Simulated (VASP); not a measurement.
Here is a VASP 6.6.1 calculation.

File POSCAR:

```
ScCuO2
1.0
    1.6077500000      0.9282348953      5.6963333333
   -1.6077500000      0.9282348953      5.6963333333
    0.0000000000     -1.8564697906      5.6963333333
Cu Sc O
1 1 2
Direct
    0.0000000000      0.0000000000      0.0000000000
    0.5000000000      0.5000000000      0.5000000000
    0.8948000000      0.8948000000      0.8948000000
    0.1052000000      0.1052000000      0.1052000000
```

File INCAR.step1:

```
PREC = Accurate
ENCUT = 450
EDIFF = 1E-8
ISMEAR = 0
SIGMA = 0.01
LREAL = False
LASPH = True
NELM = 80
ALGO = Normal
LWAVE = True
LCHARG = False
GGA = PS
```

INCAR.step2

```
PREC = Accurate
ENCUT = 450
EDIFF = 1E-8
ISMEAR = 0
SIGMA = 0.01
LREAL = False
LASPH = True
NELM = 1
ALGO = Exact
LWAVE = True
LCHARG = False
GGA = PS
NBANDS = 188
LOPTICS = True
ISTART = 1
```

INCAR.step3

```
PREC = Accurate
ENCUT = 450
EDIFF = 1E-8
ISMEAR = 0
SIGMA = 0.01
LREAL = False
LASPH = True
ALGO = EVGW0
LWAVE = False
LCHARG = False
GGA = PS
NELMGW = 1
NBANDS = 188
ENCUTGW = 100
NOMEGA = 64
PRECFOCK = Fast
ISTART = 1
NBANDSGW = 25
```

File KPOINTS:

```
regular mesh
0
Gamma
  5 5 5
```

Potentials or basis: VASP PAW PBE potentials, release 64 (Cu_GW, Sc_sv_GW, O_GW).

The run is started by

```console
$ cat potpaw_PBE.64/Cu_GW/POTCAR potpaw_PBE.64/Sc_sv_GW/POTCAR potpaw_PBE.64/O_GW/POTCAR > POTCAR
$ cp INCAR.step1 INCAR
$ mpirun -np 1 vasp_std > vasp.out
$ cp INCAR.step2 INCAR
$ mpirun -np 1 vasp_std > vasp.out
$ cp INCAR.step3 INCAR
$ mpirun -np 1 vasp_std > vasp.out
```

Task: Predict the quasiparticle gap.

Result: 3.86 eV.

Task: Predict the least direct quasiparticle gap.

Result: 4.20 eV.

Task: What does it give for the band gap on the k mesh, mean-field level?

Result: 2.24 eV, indirect (least direct gap 2.48 eV).

Caveat: the k mesh is coarse (spacing up to 0.46 Å⁻¹), so the values aren't converged; bands, screening cutoff and mesh are small and nothing is extrapolated, so the quasiparticle values aren't converged; an odd mesh through Γ misses points on the zone boundary, where band edges often lie.

Cost: the VASP run behind this (4 atoms in its input) took 52 min of wall time on one MPI rank of Intel Xeon 6975P-C (Granite Rapids). The host was shared, so the time is rough.
